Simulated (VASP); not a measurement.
# HoCo2 (Fd-3m) in VASP: notebook

The runs below take HoCo2 through single point, relaxation of cell and atoms, with PBE, PW91.

Program: VASP 6.6.1. These are calculated values, not measurements. Logs are shortened: lines on timing, memory, paths and dates and some standing lists are left out, and cuts for length are marked.

## Step 1: The crystal as given

Symmetry: Fd-3m, No. 227, cubic system. Conventional cell: a = 7.120 Å, b = 7.120 Å, c = 7.120 Å, α = 90.00°, β = 90.00°, γ = 90.00°. Around Ho (site symmetry -43m) lie 12 Co at 2.95 Å and 4 Ho at 3.08 Å. Co (site symmetry -3m) is surrounded by 6 Co at 2.52 Å.

The cell is a database's computed one.

## Step 2: Single point, PBE, collinear spin, ferromagnetic start

INCAR

```
SYSTEM = HoCo2
  ALGO = Normal
  EDIFF = 1E-6
  ENCUT = 520
  GGA = PE
  ISIF = 2
  ISMEAR = 0
  ISPIN = 2
  LASPH = .True.
  LCHARG = .False.
  LMAXMIX = 6
  LORBIT = 11
  LREAL = .False.
  LWAVE = .False.
  MAGMOM = 4 4 2 2 2 2
  NELM = 120
  PREC = Accurate
  SIGMA = 0.012
```

KPOINTS

```
k-points
0
Gamma
  7 7 7
  0 0 0
```

POSCAR

```
HoCo2
1.0
    0.0000000000      3.5597864190      3.5597864190
    3.5597864190      0.0000000000      3.5597864190
    3.5597864190      3.5597864190      0.0000000000
Ho Co
2 4
Direct
    0.7500000000      0.7500000000      0.7500000000
    0.5000000000      0.5000000000      0.5000000000
    0.1250000000      0.1250000000      0.1250000000
    0.6250000000      0.1250000000      0.1250000000
    0.1250000000      0.1250000000      0.6250000000
    0.1250000000      0.6250000000      0.1250000000
```

Potentials or basis: VASP PAW PBE potentials, release 64 (Ho, Co).

Run with:

```
$ cat potpaw_PBE.64/Ho/POTCAR potpaw_PBE.64/Co/POTCAR > POTCAR
$ mpirun -np 1 vasp_std > vasp.out
```

OUTCAR:

```text
SYSTEM = HoCo2
   EDIFF = 1E-6
   ENCUT = 520
   GGA = PE
   ISIF = 2
   ISMEAR = 0
   ISPIN = 2
   LASPH = .True.
   LORBIT = 11
   LREAL = .False.
   NELM = 120
   PREC = Accurate

 ion  position               nearest neighbor table
   1  0.750  0.750  0.750-   4 2.95   6 2.95   6 2.95   3 2.95   4 2.95   5 2.95   3 2.95   4 2.95
                             5 2.95   3 2.95   5 2.95   6 2.95   2 3.08   2 3.08   2 3.08   2 3.08
   2  0.500  0.500  0.500-   4 2.95   6 2.95   6 2.95   3 2.95   4 2.95   5 2.95   3 2.95   3 2.95
                             5 2.95   4 2.95   5 2.95   6 2.95   1 3.08   1 3.08   1 3.08   1 3.08
   3  0.125  0.125  0.125-   4 2.52   5 2.52   6 2.52   5 2.52   6 2.52   4 2.52   2 2.95   1 2.95
                             2 2.95   1 2.95   2 2.95   1 2.95
   4  0.625  0.125  0.125-   3 2.52   5 2.52   6 2.52   3 2.52   5 2.52   6 2.52   2 2.95   1 2.95
                             1 2.95   1 2.95   2 2.95   2 2.95
   5  0.125  0.125  0.625-   3 2.52   3 2.52   4 2.52   6 2.52   6 2.52   4 2.52   1 2.95   2 2.95
                             2 2.95   1 2.95   2 2.95   1 2.95
   6  0.125  0.625  0.125-   3 2.52   5 2.52   3 2.52   4 2.52   5 2.52   4 2.52   2 2.95   1 2.95
                             1 2.95   2 2.95   2 2.95   1 2.95

  LATTYP: Found a face centered cubic cell.
 ALAT       =     7.1195728380

  Lattice vectors:

 A1 = (   0.0000000000,   3.5597864190,   3.5597864190)
 A2 = (   3.5597864190,   0.0000000000,   3.5597864190)
 A3 = (   3.5597864190,   3.5597864190,   0.0000000000)

Analysis of symmetry for initial positions (statically):
=====================================================================
 Subroutine PRICEL returns:
 Original cell was already a primitive cell.

 Routine SETGRP: Setting up the symmetry group for a
 face centered cubic supercell.

 Subroutine GETGRP returns: Found 48 space group operations
 (whereof 24 operations were pure point group operations)
 out of a pool of 48 trial point group operations.

The static configuration has the point symmetry T_d .
 The point group associated with its full space group is O_h .

Analysis of symmetry for dynamics (positions and initial velocities):
=====================================================================
 Subroutine PRICEL returns:
 Original cell was already a primitive cell.

 Routine SETGRP: Setting up the symmetry group for a
 face centered cubic supercell.

 Subroutine GETGRP returns: Found 48 space group operations
 (whereof 24 operations were pure point group operations)
 out of a pool of 48 trial point group operations.

The dynamic configuration has the point symmetry T_d .
 The point group associated with its full space group is O_h .

Analysis of structural, dynamic, and magnetic symmetry:
=====================================================================
 Subroutine PRICEL returns:
 Original cell was already a primitive cell.

 Routine SETGRP: Setting up the symmetry group for a
 face centered cubic supercell.

 Subroutine GETGRP returns: Found 48 space group operations
 (whereof 24 operations were pure point group operations)
 out of a pool of 48 trial point group operations.

The overall configuration has the point symmetry T_d .
 The point group associated with its full space group is O_h .

 Subroutine INISYM returns: Found 48 space group operations
 (whereof 24 operations are pure point group operations),
 and found     1 'primitive' translations

----------------------------------------------------------------------------------------

                                     Primitive cell

  volume of cell :      90.2198

  direct lattice vectors                    reciprocal lattice vectors
     0.000000000  3.559786419  3.559786419    -0.140457865  0.140457865  0.140457865
     3.559786419  0.000000000  3.559786419     0.140457865 -0.140457865  0.140457865
     3.559786419  3.559786419  0.000000000     0.140457865  0.140457865 -0.140457865

  length of vectors
     5.034298233  5.034298233  5.034298233     0.243280158  0.243280158  0.243280158

  position of ions in fractional coordinates (direct lattice)
     0.750000000  0.750000000  0.750000000
     0.500000000  0.500000000  0.500000000
     0.125000000  0.125000000  0.125000000
[... 64 lines left out ...]
   dimension x,y,z NGX =    40 NGY =   40 NGZ =   40
   dimension x,y,z NGXF=    80 NGYF=   80 NGZF=   80
   ions per type =               2   4
   NGX,Y,Z   is equivalent  to a cutoff of  13.21, 13.21, 13.21 a.u.
   NGXF,Y,Z  is equivalent  to a cutoff of  26.42, 26.42, 26.42 a.u.
 SYSTEM =  HoCo2
   PREC   = accura    normal or accurate (medium, high low for compatibility)
   ISTART =      0    job   : 0-new  1-cont  2-samecut
   ICHARG =      2    charge: 1-file 2-atom 10-const
   ISPIN  =      2    spin polarized calculation?
   LNONCOLLINEAR =      F non collinear calculations
   LSORBIT =      F    spin-orbit coupling
   LASPH  =      T    aspherical Exc in radial PAW
   ENCUT  =  520.0 eV  38.22 Ry    6.18 a.u.   9.36  9.36  9.36*2*pi/ulx,y,z
   NELM   =    120;   NELMIN=  2; NELMDL= -5     # of ELM steps
   EDIFF  = 0.1E-05   stopping-criterion for ELM
   LREAL  =      F    real-space projection
   EDIFFG = 0.1E-04   stopping-criterion for IOM
   NSW    =      0    number of steps for IOM
   IBRION =     -1    ionic relax: 0-MD 1-quasi-New 2-CG
   NFREE  =      0    steps in history (QN), initial steepest desc. (CG)
   ISIF   =      2    stress and relaxation
   ISYM   =      2    0-nonsym 1-usesym 2-fastsym
   POTIM  = 0.5000    time-step for ionic-motion
   TEBEG  =    0.0;   TEEND  =   0.0 temperature during run
   PSTRESS=    0.0 pullay stress
   NELECT =      78.0000    total number of electrons
   NUPDOWN=      -1.0000    fix difference up-down
   EMIN   =  10.00;   EMAX   =-10.00  energy-range for DOS
   EFERMI =   0.00;   METHOD = LEGACY
   ISMEAR =     0;   SIGMA  =   0.01  broadening in eV -4-tet -1-fermi 0-gaus
   EFERMI_NEDOS =   21; number of points for ismear=-14 and -15
   IALGO  =     38    algorithm
   IMIX   =      4    mixing-type and parameters
     AMIX     =   0.40;   BMIX     =  1.00
     AMIX_MAG =   1.60;   BMIX_MAG =  1.00
  volume/ion in A,a.u.               =      15.04       101.47
  Fermi-wavevector in a.u.,A,eV,Ry     =   1.559573  2.947166 33.093022  2.432269
  Thomas-Fermi vector in A             =   2.662912
   LORBIT       =     11    0 simple, 1 ext, 2 COOP (PROOUT), +10 PAW based schemes
   GGA     = PE    functional components
   LHFCALC =     F    Hartree Fock is set to
   AEXX    =    0.0000 exact exchange contribution
   IVDW    =     0    specifies the selected vdW correction
   LEPSILON=     F    determine dielectric tensor
   LRPA    =     F    only Hartree local field effects (RPA)
 spin polarized calculation
 Gauss-broadening in eV      SIGMA  =   0.01
  energy-cutoff  :      520.00
  volume of cell :       90.22
 maximum number of plane-waves:      2448
 NGX is ok and might be reduce to    40
   NGX = 19   NGY = 19   NGZ = 19

 number of electron      78.0000013 magnetization      11.5474825

 Free energy of the ion-electron system (eV)
  ---------------------------------------------------
  ext. energy  EPLUGINS =         0.00000000
  ---------------------------------------------------
  free energy    TOTEN  =       -42.07028497 eV

  energy without entropy =      -42.06881060  energy(sigma->0) =      -42.06954779

 E-fermi :   6.6498     XC(G=0): -12.4857

 val. band max:        6.6457495474   @ k =  -0.4286   0.2857   0.1429
 cond. band min:       6.6520390199   @ k =   0.4286   0.2857   0.0000
 fundamental gap:      0.0062894724
 Fermi energy:         6.6498052746

 spin component 1

 k-point     1 :       0.0000    0.0000    0.0000
  band No.  band energies     occupation
      1     -41.1017      1.00000
      2     -40.9244      1.00000
      3     -16.2837      1.00000
      4     -16.2837      1.00000
      5     -16.2837      1.00000
      6     -15.7127      1.00000
[... 1069 lines left out ...]
     50       9.2510      0.00000
     51      10.1689      0.00000
 Fermi energy:         6.6498052746

 spin component 2

 k-point     1 :       0.0000    0.0000    0.0000
  band No.  band energies     occupation
      1     -39.5721      1.00000
      2     -39.3709      1.00000
      3     -15.3104      1.00000
      4     -15.3104      1.00000
      5     -15.3104      1.00000
      6     -14.6785      1.00000
[... 1069 lines left out ...]
     50       9.6103      0.00000
     51      10.6471      0.00000
 [bands above 51 left out]

------------------------ aborting loop because EDIFF is reached ----------------------------------------

  FORCE on cell =-STRESS in cart. coord.  units (eV):
  Direction    XX          YY          ZZ          XY          YZ          ZX
  --------------------------------------------------------------------------------------
  -------------------------------------------------------------------------------------
  Total        0.3765295      0.3765295      0.3765295     -0.0000000     -0.0000000      0.0000000
  in kB        6.6866373      6.6866373      6.6866373     -0.0000000     -0.0000000      0.0000000
  external PRESSURE =       6.6866373 kB  Pullay stress =       0.0000000 kB

 VOLUME and BASIS-vectors are now :
 -----------------------------------------------------------------------------
  energy-cutoff  :      520.00
  volume of cell :       90.22
      direct lattice vectors                 reciprocal lattice vectors
     0.000000000  3.559786419  3.559786419    -0.140457865  0.140457865  0.140457865
     3.559786419  0.000000000  3.559786419     0.140457865 -0.140457865  0.140457865
     3.559786419  3.559786419  0.000000000     0.140457865  0.140457865 -0.140457865

 POSITION                                       TOTAL-FORCE (eV/Angst)
 -----------------------------------------------------------------------------------
      5.33968      5.33968      5.33968         0.000000      0.000000      0.000000
      3.55979      3.55979      3.55979        -0.000000     -0.000000     -0.000000
      0.88995      0.88995      0.88995        -0.000000     -0.000000      0.000000
      0.88995      2.66984      2.66984        -0.000000     -0.000000      0.000000
      2.66984      2.66984      0.88995        -0.000000     -0.000000      0.000000
      2.66984      0.88995      2.66984        -0.000000     -0.000000      0.000000
 -----------------------------------------------------------------------------------
    total drift:                               -0.000000     -0.000000      0.000000

  FREE ENERGIE OF THE ION-ELECTRON SYSTEM (eV)
  ---------------------------------------------------
  free  energy   TOTEN  =       -42.0702849718 eV

  energy  without entropy=      -42.0688105990  energy(sigma->0) =      -42.06954779

 total charge

# of ion       s       p       d       f       tot
--------------------------------------------------
    1        2.113   5.749   0.572  10.223  18.656
    2        2.113   5.749   0.572  10.223  18.656
    3        0.508   0.424   7.267   0.000   8.199
    4        0.508   0.424   7.267   0.000   8.199
    5        0.508   0.424   7.267   0.000   8.199
    6        0.508   0.424   7.267   0.000   8.199
--------------------------------------------------
tot          6.258  13.192  30.210  20.445  70.106

 magnetization (x)

# of ion       s       p       d       f       tot
--------------------------------------------------
    1       -0.001  -0.048  -0.080   3.589   3.460
    2       -0.001  -0.048  -0.080   3.589   3.460
    3       -0.006  -0.031   1.281   0.000   1.244
    4       -0.006  -0.031   1.281   0.000   1.244
    5       -0.006  -0.031   1.281   0.000   1.244
    6       -0.006  -0.031   1.281   0.000   1.244
--------------------------------------------------
tot         -0.026  -0.218   4.964   7.178  11.897
```

Wall time 8.4 min (1 thread of Intel Xeon 6975P-C (Granite Rapids), shared host); peak memory 0.39 GiB.

Results:

```
Free energy                                           : -42.0703 eV
Pressure                                              : 0.7 GPa
Band gap on the k mesh                                : none (metal or under the smearing width)
Net moment                                            : 11.55 μB per cell
Site moments                                          : Ho +3.46; Co +1.24 μB
Valence electrons inside the program's atomic spheres : Ho 18.66; Co 8.20
```

Levels at points of the mesh, in eV from the Fermi level:
Spin up:
| k point | band 41 | band 42 | band 43 | band 44 | band 45 | band 46 | band 47 | band 48 | band 49 | band 50 |
| --- | --- | --- | --- | --- | --- | --- | --- | --- | --- | --- |
| (0.00, 0.00, 0.00) | -0.44 | -0.44 | -0.20 | -0.20 | -0.20 | 0.51 | 0.51 | 0.51 | 1.00 | 2.35 |
Spin down:
```tsv
k point	band 30	band 31	band 32	band 33	band 34	band 35	band 36	band 37
(0.00, 0.00, 0.00)	0.04	0.04	0.16	0.16	0.16	0.17	0.17	0.58
```

Caveat: the magnetic or orbital state may not be the lowest; spin-orbit coupling is left out, which moves the levels of the heavy elements; without U or exact exchange the f levels are misplaced, which can shift volumes. The state reached can hang on the start; a lower one may exist.

## Step 3: Single point, PBE, collinear spin, ferromagnetic start

INCAR

```
SYSTEM = HoCo2
PREC     = Accurate       ! precision mode
ENCUT    = 520            ! plane-wave cutoff, eV
EDIFF    = 1E-7           ! SCF threshold, eV
ISMEAR   = 0              ! smearing method
SIGMA    = 0.011          ! smearing width, eV
LREAL    = .FALSE.        ! projectors in reciprocal space
LASPH    = .TRUE.         ! aspherical terms in the spheres
NELM     = 120            ! most SCF steps
ALGO     = Normal         ! electronic algorithm
ISIF     = 2              ! what is computed and relaxed
LWAVE    = .FALSE.        ! write WAVECAR
LCHARG   = .TRUE.         ! write CHGCAR
ISPIN    = 2              ! spin polarisation
MAGMOM   = 4 4 2 2 2 2    ! initial moments
LORBIT   = 11             ! projections on sites
LMAXMIX  = 6              ! l up to which the mixer works
GGA      = PE             ! functional
LELF     = .TRUE.         ! ELF
LVHAR    = .TRUE.       
NBANDS   = 52             ! bands
```

KPOINTS

```
Automatic mesh
0
G
  7 7 7
  0 0 0
```

POSCAR is that of step 2.

Potentials or basis: VASP PAW PBE potentials, release 64 (Ho, Co).

Run with:

```
$ cat potpaw_PBE.64/Ho/POTCAR potpaw_PBE.64/Co/POTCAR > POTCAR
$ mpirun -np 1 vasp_std > vasp.out
```

Run time: 9.7 min. Hardware: 1 thread of Intel Xeon 6975P-C (Granite Rapids), shared host; peak memory 0.39 GiB.

The run converged. Its results:

| Item | Value |
| --- | --- |
| Free energy | -42.0702 eV |
| Pressure | 0.9 GPa |
| Band gap on the k mesh | none (metal or under the smearing width) |
| Net moment | 11.55 μB per cell |
| Site moments | Ho +3.46; Co +1.24 μB |
| Valence electrons inside the program's atomic spheres | Ho 18.65; Co 8.20 |

Levels at points of the mesh, in eV from the Fermi level:
Spin up:
```csv
k point,band 41,band 42,band 43,band 44,band 45,band 46,band 47,band 48,band 49,band 50
"(0.00, 0.00, 0.00)",-0.44,-0.44,-0.20,-0.20,-0.20,0.51,0.51,0.51,1.00,2.35
```
Spin down:
```csv
k point,band 31,band 32,band 33,band 34,band 35,band 36
"(0.00, 0.00, 0.00)",0.04,0.16,0.16,0.16,0.17,0.17
```

Caveat: the magnetic or orbital state may not be the lowest; spin-orbit coupling is left out, which moves the levels of the heavy elements; without U or exact exchange the f levels are misplaced, which can shift volumes. The state reached can hang on the start; a lower one may exist.

[end of part 1 of 2]
